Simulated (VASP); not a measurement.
# MgSi2P4 (a cell with a defect) in VASP: notebook

The runs below take MgSi2P4 (a cell with a defect) through single point, with PBE.

All numbers are computed with VASP 6.6.1; they aren't measurements. Logs are shortened: lines on timing, memory, paths and dates and some standing lists are left out, and cuts for length are marked.

## 1. The crystal as given

The cell holds a defect, 7 atoms: a = 5.729 Å, b = 5.729 Å, c = 6.474 Å, α = 63.74°, β = 63.74°, γ = 90.00°.

## 2. Single point, PBE

Input file INCAR:

```
  PREC = Accurate
  ENCUT = 520
  EDIFF = 1E-6
  ISMEAR = 1
  SIGMA = 0.15
  LREAL = False
  LASPH = True
  NELM = 100
  ALGO = Normal
  ISIF = 2
  LWAVE = False
  LCHARG = True
  GGA = PE
  LELF = True
  LVHAR = True
  NBANDS = 24
```

Input file KPOINTS:

```
regular mesh
0
Gamma
  3 3 3
```

Input file POSCAR:

```
MgSi2P4
1.0
    0.0000000000      5.7294450000      0.0000002800
    5.7294450000      0.0000000000      0.0000002800
    2.8647227500      2.8647227500     -5.0492007200
P Si Mg
4 2 1
Direct
    0.7620724720      0.2445111724      0.2153579036
    0.8848602602      0.9083787685      0.7554238212
    0.0151398575      0.5592997194      0.2102667768
    0.3557413496      0.3577286276      0.7641540540
   -0.0008611190      0.0120169172     -0.0022896687
    0.7002719727      0.2151921787      0.5965223851
    0.4806190284      0.5032439075      0.0446150367
```

Potentials or basis: VASP PAW PBE potentials, release 64 (P, Si, Mg).

Command:

```
$ cat potpaw_PBE.64/P/POTCAR potpaw_PBE.64/Si/POTCAR potpaw_PBE.64/Mg/POTCAR > POTCAR
$ mpirun -np 1 vasp_std > vasp.out
```

OUTCAR:

```text
PREC = Accurate
   ENCUT = 520
   EDIFF = 1E-6
   ISMEAR = 1
   LREAL = False
   LASPH = True
   NELM = 100
   ISIF = 2
   GGA = PE

 ion  position               nearest neighbor table
   1  0.762  0.245  0.215-   6 2.26   3 2.29   5 2.36   7 2.48
   2  0.885  0.908  0.755-   6 2.15   5 2.23   7 2.56
   3  0.015  0.559  0.210-   6 2.24   1 2.29   5 2.36   7 2.48
   4  0.356  0.358  0.764-   6 2.15   5 2.24   7 2.64
   5  0.999  0.012  0.998-   2 2.23   4 2.24   1 2.36   3 2.36
   6  0.700  0.215  0.597-   2 2.15   4 2.15   3 2.24   1 2.26
   7  0.481  0.503  0.045-   3 2.48   1 2.48   2 2.56   4 2.64

  LATTYP: Found a body centered tetragonal cell.
 ALAT       =     5.7294450000
 C/A-ratio  =     1.7625445397

  Lattice vectors:

 A1 = (  -2.8647227500,   2.8647222500,   5.0492010000)
 A2 = (   2.8647222500,  -2.8647227500,   5.0492010000)
 A3 = (   2.8647227500,   2.8647227500,  -5.0492007200)

Analysis of symmetry for initial positions (statically):
=====================================================================
 Subroutine PRICEL returns:
 Original cell was already a primitive cell.

 Routine SETGRP: Setting up the symmetry group for a
 body centered tetragonal supercell.

 Subroutine GETGRP returns: Found  1 space group operations
 (whereof  1 operations were pure point group operations)
 out of a pool of 16 trial point group operations.

The static configuration has the point symmetry C_1 .

Analysis of symmetry for dynamics (positions and initial velocities):
=====================================================================
 Subroutine PRICEL returns:
 Original cell was already a primitive cell.

 Routine SETGRP: Setting up the symmetry group for a
 body centered tetragonal supercell.

 Subroutine GETGRP returns: Found  1 space group operations
 (whereof  1 operations were pure point group operations)
 out of a pool of 16 trial point group operations.

The dynamic configuration has the point symmetry C_1 .

 Subroutine INISYM returns: Found  1 space group operations
 (whereof  1 operations are pure point group operations),
 and found     1 'primitive' translations

----------------------------------------------------------------------------------------

                                     Primitive cell

  volume of cell :     165.7478

  direct lattice vectors                    reciprocal lattice vectors
     0.000000000  5.729445000  0.000000280    -0.000000005  0.174536970  0.099025577
     5.729445000  0.000000000  0.000000280     0.174536970 -0.000000005  0.099025577
     2.864722750  2.864722750 -5.049200720     0.000000010  0.000000010 -0.198051137

  length of vectors
     5.729445000  5.729445000  6.473615742     0.200671919  0.200671919  0.198051137

  position of ions in fractional coordinates (direct lattice)
     0.762072472  0.244511172  0.215357904
     0.884860260  0.908378769  0.755423821
     0.015139858  0.559299719  0.210266777
     0.355741350  0.357728628  0.764154054
     0.999138881  0.012016917  0.997710331
     0.700271973  0.215192179  0.596522385
     0.480619028  0.503243907  0.044615037

  ion indices of the primitive-cell ions
   primitive index   ion index
                 1           1
                 2           2
                 3           3
                 4           4
                 5           5
                 6           6
                 7           7

----------------------------------------------------------------------------------------

 KPOINTS: regular mesh

Automatic generation of k-mesh.
 Grid dimensions read from file:
 generate k-points for:    3    3    3

 Generating k-lattice:

  Cartesian coordinates                     Fractional coordinates (reciprocal lattice)
    -0.000000002  0.058178990  0.033008526     0.333333333  0.000000000 -0.000000000
     0.058178990 -0.000000002  0.033008526     0.000000000  0.333333333 -0.000000000
     0.000000003  0.000000003 -0.066017046     0.000000000  0.000000000  0.333333333

  Length of vectors
     0.066890640  0.066890640  0.066017046

  Shift w.r.t. Gamma in fractional coordinates (k-lattice)
     0.000000000  0.000000000  0.000000000

 Subroutine IBZKPT returns following result:
 ===========================================

 Found     14 irreducible k-points:

 Following reciprocal coordinates:
            Coordinates               Weight
  0.000000  0.000000  0.000000      1.000000
  0.333333  0.000000  0.000000      2.000000
 -0.000000 -0.333333 -0.333333      2.000000
 -0.333333 -0.000000 -0.333333      2.000000
  0.000000  0.333333  0.000000      2.000000
  0.333333  0.333333  0.000000      2.000000
  0.333333 -0.333333 -0.333333      2.000000
 -0.333333 -0.333333  0.333333      2.000000
 -0.333333  0.333333 -0.333333      2.000000
 -0.333333  0.333333  0.000000      2.000000
  0.333333  0.333333  0.333333      2.000000
  0.000000  0.000000  0.333333      2.000000
 -0.333333  0.000000  0.333333      2.000000
 -0.000000  0.333333 -0.333333      2.000000
   k-points           NKPTS =     14   k-points in BZ     NKDIM =     14   number of bands    NBANDS=     24
   number of dos      NEDOS =    301   number of ions     NIONS =      7
   total plane-waves  NPLWV = 110592
   dimension x,y,z NGX =    48 NGY =   48 NGZ =   48
   dimension x,y,z NGXF=    96 NGYF=   96 NGZF=   96
   ions per type =               4   2   1
   NGX,Y,Z   is equivalent  to a cutoff of  13.93, 13.93, 12.33 a.u.
   NGXF,Y,Z  is equivalent  to a cutoff of  27.86, 27.86, 24.65 a.u.
 SYSTEM =  unknown system
   PREC   = accura    normal or accurate (medium, high low for compatibility)
   ISTART =      0    job   : 0-new  1-cont  2-samecut
   ICHARG =      2    charge: 1-file 2-atom 10-const
   ISPIN  =      1    spin polarized calculation?
   LNONCOLLINEAR =      F non collinear calculations
   LSORBIT =      F    spin-orbit coupling
   LASPH  =      T    aspherical Exc in radial PAW
   ENCUT  =  520.0 eV  38.22 Ry    6.18 a.u.  10.65 10.65 12.04*2*pi/ulx,y,z
   NELM   =    100;   NELMIN=  2; NELMDL= -5     # of ELM steps
   EDIFF  = 0.1E-05   stopping-criterion for ELM
[... 8 lines left out ...]
   TEBEG  =    0.0;   TEEND  =   0.0 temperature during run
   PSTRESS=    0.0 pullay stress
   NELECT =      30.0000    total number of electrons
   NUPDOWN=      -1.0000    fix difference up-down
   EMIN   =  10.00;   EMAX   =-10.00  energy-range for DOS
   EFERMI =   0.00;   METHOD = LEGACY
   ISMEAR =     1;   SIGMA  =   0.15  broadening in eV -4-tet -1-fermi 0-gaus
   EFERMI_NEDOS =   21; number of points for ismear=-14 and -15
   IALGO  =     38    algorithm
   IMIX   =      4    mixing-type and parameters
     AMIX     =   0.40;   BMIX     =  1.00
     AMIX_MAG =   1.60;   BMIX_MAG =  1.00
  volume/ion in A,a.u.               =      23.68       159.79
  Fermi-wavevector in a.u.,A,eV,Ry     =   0.926046  1.749974 11.667834  0.857562
  Thomas-Fermi vector in A             =   2.051966
   LORBIT       =      0    0 simple, 1 ext, 2 COOP (PROOUT), +10 PAW based schemes
   GGA     = PE    functional components
   LHFCALC =     F    Hartree Fock is set to
   AEXX    =    0.0000 exact exchange contribution
   IVDW    =     0    specifies the selected vdW correction
   LEPSILON=     F    determine dielectric tensor
   LRPA    =     F    only Hartree local field effects (RPA)
 non-spin polarized calculation
 Methfessel and Paxton  Order N= 1 SIGMA  =   0.15
  energy-cutoff  :      520.00
  volume of cell :      165.75
 maximum number of plane-waves:      4484
 NGX is ok and might be reduce to    42
   NGX = 21   NGY = 21   NGZ = 25

 number of electron      30.0000000 magnetization

 Free energy of the ion-electron system (eV)
  ---------------------------------------------------
  ext. energy  EPLUGINS =         0.00000000
  ---------------------------------------------------
  free energy    TOTEN  =       -34.07464556 eV

  energy without entropy =      -34.07720661  energy(sigma->0) =      -34.07549925

 E-fermi :   3.3651     XC(G=0):  -8.4290

 val. band max:        3.2724072847   @ k =   0.3333   0.3333   0.3333
 cond. band min:       4.4365050240   @ k =   0.3333   0.3333   0.3333
 fundamental gap:      1.1640977394
 Fermi energy:         3.3650990518

 k-point     1 :       0.0000    0.0000    0.0000
  band No.  band energies     occupation
      1      -9.9570      2.00000
      2      -6.9890      2.00000
      3      -6.4032      2.00000
      4      -5.5935      2.00000
      5      -5.2829      2.00000
      6      -1.9348      2.00000
[... 16 lines left out ...]
     23       7.9075      0.00000
     24       8.3107      0.00000

 k-point     2 :       0.3333    0.0000    0.0000
  band No.  band energies     occupation
      1      -9.7542      2.00000
      2      -7.4638      2.00000
      3      -6.7800      2.00000
      4      -5.7372      2.00000
      5      -4.3274      2.00000
      6      -2.5016      2.00000
[... 16 lines left out ...]
     23       8.3965      0.00000
     24       8.9313      0.00000

 k-point     3 :      -0.0000   -0.3333   -0.3333
  band No.  band energies     occupation
      1      -9.6622      2.00000
      2      -7.8043      2.00000
      3      -6.4731      2.00000
      4      -6.0426      2.00000
      5      -4.1267      2.00000
      6      -1.9535      2.00000
[... 16 lines left out ...]
     23       8.4862      0.00000
     24       8.9696      0.00000
[... 244 lines left out ...]
 k-point    13 :      -0.3333    0.0000    0.3333
  band No.  band energies     occupation
      1      -9.5612      2.00000
      2      -8.0173      2.00000
      3      -6.7178      2.00000
      4      -5.7720      2.00000
      5      -3.6602      2.00000
      6      -2.5732      2.00000
[... 16 lines left out ...]
     23       8.2557      0.00000
     24       8.9481      0.00000

 k-point    14 :      -0.0000    0.3333   -0.3333
  band No.  band energies     occupation
      1      -9.4221      2.00000
      2      -8.2817      2.00000
      3      -6.6724      2.00000
      4      -5.9011      2.00000
      5      -3.2887      2.00000
      6      -2.4654      2.00000
[... 16 lines left out ...]
     23       8.3927      0.00000
     24       8.7996      0.00000

------------------------ aborting loop because EDIFF is reached ----------------------------------------

  FORCE on cell =-STRESS in cart. coord.  units (eV):
  Direction    XX          YY          ZZ          XY          YZ          ZX
  --------------------------------------------------------------------------------------
  -------------------------------------------------------------------------------------
  Total       -3.0830280      4.4189946      4.9487066     -5.2814144     -0.0535496      0.2262446
  in kB      -29.8016483     42.7155781     47.8359627    -51.0520346     -0.5176295      2.1869613
  external PRESSURE =      20.2499642 kB  Pullay stress =       0.0000000 kB

 VOLUME and BASIS-vectors are now :
 -----------------------------------------------------------------------------
  energy-cutoff  :      520.00
  volume of cell :      165.75
      direct lattice vectors                 reciprocal lattice vectors
     0.000000000  5.729445000  0.000000280    -0.000000005  0.174536970  0.099025577
     5.729445000  0.000000000  0.000000280     0.174536970 -0.000000005  0.099025577
     2.864722750  2.864722750 -5.049200720     0.000000010  0.000000010 -0.198051137

 POSITION                                       TOTAL-FORCE (eV/Angst)
 -----------------------------------------------------------------------------------
      2.01785      4.98319     -1.08739        -0.051892     -0.120295     -0.168139
      7.36859      7.23384     -3.81429         0.057357      0.029897      0.013171
      3.80683      0.68910     -1.06168         0.166746      0.148961     -0.172767
      4.23868      4.22729     -3.85837        -0.020467      0.044135     -0.049655
      2.92701      8.58267     -5.03764         0.037033      0.028237     -0.031128
      2.94180      5.72104     -3.01196        -0.015730     -0.035108      0.150009
      3.01112      2.88149     -0.22527        -0.173048     -0.095827      0.258508
 -----------------------------------------------------------------------------------
    total drift:                               -0.000053      0.000040     -0.000092

  FREE ENERGIE OF THE ION-ELECTRON SYSTEM (eV)
  ---------------------------------------------------
  free  energy   TOTEN  =       -34.0746455647 eV

  energy  without entropy=      -34.0772066096  energy(sigma->0) =      -34.07549925
```

Run time: 48 s. Hardware: 1 thread of AMD EPYC 9R45 (Zen 5), shared host; peak memory 0.3 GiB.

What came out:

* Free energy: -34.0746 eV
* Pressure: 2.0 GPa
* Largest force: 0.326 eV/Å
* Band gap on the k mesh: 1.16 eV, direct

Forces in eV/Å, atoms in the order of the input:
```
P   -0.052 -0.120 -0.168
P    0.057  0.030  0.013
P    0.167  0.149 -0.173
P   -0.020  0.044 -0.050
Si   0.037  0.028 -0.031
Si  -0.016 -0.035  0.150
Mg  -0.173 -0.096  0.259
```

Stress tensor (GPa, compression positive):
```
-2.98 -5.11  0.22
-5.11  4.27 -0.05
 0.22 -0.05  4.78
```

Caveat: the k mesh is coarse (spacing up to 0.42 Å⁻¹), so the values aren't converged.

[end of part 1 of 2]
